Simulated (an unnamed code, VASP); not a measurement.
# Two plane-wave programs on ZnPt3

```xyz
4
Lattice="3.7684 0.0000 0.0000 0.0000 3.7684 0.0000 0.0000 0.0000 3.7684" Properties=species:S:1:pos:R:3 pbc="T T T"
Zn    0.0000    0.0000    0.0000
Pt    0.0000    1.8842    1.8842
Pt    1.8842    0.0000    1.8842
Pt    1.8842    1.8842    0.0000
```

Alike in both runs: task single point; functional PBEsol; k mesh 12 × 12 × 12; occupations gaussian, width 0.15 eV; no spin polarisation.

|  | VASP | unnamed code |
| --- | --- | --- |
| version | VASP 6.6.1 | unnamed code |
| potentials or method | VASP PAW PBE potentials, release 64 (Zn, Pt), cutoff 520 eV | scalar-relativistic, plane waves, PAW |
| valence electrons in the cell | 42 | 66 |

|  | VASP | unnamed code | unnamed code less VASP |
| --- | --- | --- | --- |
| gap on the k mesh at the Fermi level (eV) | none | none | - |
| pressure (GPa) | 25.7 | 25.6 | -0.17 |

VASP's potentials were made for PBE, not for PBEsol. A gap of «none» marks a metal or a gap that the smearing closes. VASP's potentials hold 42 valence electrons a cell and the unnamed code's 66, so a difference there can come from the potentials and not from the codes.

Spin-orbit coupling is off throughout.

How long it took:

- unnamed code: 5 s of wall time on 2 threads of an Arm Neoverse V2, started by `dft run input.yaml --threads 2 --pin off --max-ram 4096MiB --backend cpu --events-out ev --progress --plain --runs-dir out`.

Each time is that of a single run on a shared host, so it is rough. A time includes anything else that the run computed. The unnamed code was a development build. These times show the scale of the cost.
